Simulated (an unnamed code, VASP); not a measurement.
**Rb4LiH4O4 (a cell with a defect): VASP beside the unnamed code**

```
Rb H O Li
1.0
    -4.12050   -4.22857    0.00000
     4.12050   -4.22857    0.00000
    -2.01781    0.00000    5.38211
Rb H O Li
4 4 4 1
Direct
  0.10440 0.16801 0.14213
  0.91104 0.94385 0.56877
  0.47330 0.66127 0.31980
  0.42157 0.32472 0.70545
  0.70241 0.25944 0.06281
  0.00191 0.58822 0.08393
  0.38921 0.76220 0.88797
  0.57418 0.99175 0.09283
  0.79146 0.34010 0.94077
  0.07747 0.71577 0.02330
  0.55280 0.78356 0.81119
  0.55843 0.10266 0.25679
  0.83977 0.59541 0.82889
```

Alike in both runs: functional PBE; k mesh 2 × 2 × 2; occupations gaussian, width 0.02 eV; collinear spin.

The unnamed code relaxed the structure, and its values are those at the end. VASP's run is a single point on that final structure, the one shown.

```csv
,VASP,unnamed code
version,VASP 6.6.1,unnamed code
potentials or method,"VASP PAW PBE potentials, release 64 (Rb_sv, H, O, Li_sv)","scalar-relativistic, plane waves, PAW"
plane-wave cutoff (eV),520,420
valence electrons in the cell,67,67
```

VASP gave:

```
rms of the force components (eV/Å) : 0.052
net moment per atom (μB)           : 0.06
```

Problem. What did the unnamed code give for the same quantities?

Solution. rms of the force components (eV/Å): 0.008; net moment per atom (μB): 0.06.

Caveats: the k mesh is coarse (spacing up to 0.58 Å⁻¹), so the values aren't converged.

Time and hardware:

|  | VASP | unnamed code |
| --- | --- | --- |
| wall time | not given | 213 s |
| run on | 1 core | 1 thread |
| processor | AMD EPYC 9R45 (Zen 5) | Arm Neoverse V1 |
| launch command | `mpirun -np 1 vasp_std > vasp.out` | `dft run input.yaml --threads 1 --pin off --max-ram 3072MiB --backend cpu --events-out ev --progress --plain --runs-dir out` |

Each run was timed once on a host shared with other jobs, which can slow it. The unnamed code's time covers its whole relaxation, of 25 steps. The unnamed code was a development build.
